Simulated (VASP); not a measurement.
A run of VASP 6.6.1:

INCAR

```
SYSTEM = CeB2Rh3
PREC = Accurate
ENCUT = 600
EDIFF = 1E-7
ISMEAR = -1
SIGMA = 0.05
LREAL = .FALSE.
LASPH = .TRUE.
NELM = 100
ALGO = Normal
ISIF = 3
LWAVE = .FALSE.
LCHARG = .FALSE.
ISPIN = 2
MAGMOM = 1 0.6 0.6 0.6 0 0
LORBIT = 11
LMAXMIX = 6
GGA = RP
IBRION = 2
NSW = 40
EDIFFG = -0.005
```

The input KPOINTS:

```
Automatic mesh
0
G
  5 5 7
  0 0 0
```

POSCAR

```
CeB2Rh3
1.0
    5.4990000000      0.0000000000      0.0000000000
   -2.7495000000      4.7622736954      0.0000000000
    0.0000000000      0.0000000000      3.0850000000
Ce Rh B
1 3 2
Direct
    0.0000000000      0.0000000000      0.0000000000
    0.0000000000      0.5000000000      0.5000000000
    0.5000000000      0.5000000000      0.5000000000
    0.5000000000      0.0000000000      0.5000000000
    0.6666666667      0.3333333333      0.0000000000
    0.3333333333      0.6666666667      0.0000000000
```

Potentials or basis: VASP PAW PBE potentials, release 64 (Ce, Rh_pv, B).

Run with:

```console
$ cat potpaw_PBE.64/Ce/POTCAR potpaw_PBE.64/Rh_pv/POTCAR potpaw_PBE.64/B/POTCAR > POTCAR
$ mpirun -np 1 vasp_std > vasp.out
```

Hardware: 1 thread of Intel(R) Xeon(R) 6975P-C (Granite Rapids), with other jobs on the host.

**Question.** How long does it take, and how much memory?

**Answer.** Run time: 18 min on 1 thread of Intel(R) Xeon(R) 6975P-C (Granite Rapids) (shared host), peak memory 0.38 GiB. Counts: scf iterations 131, k points 20, ion steps 9.
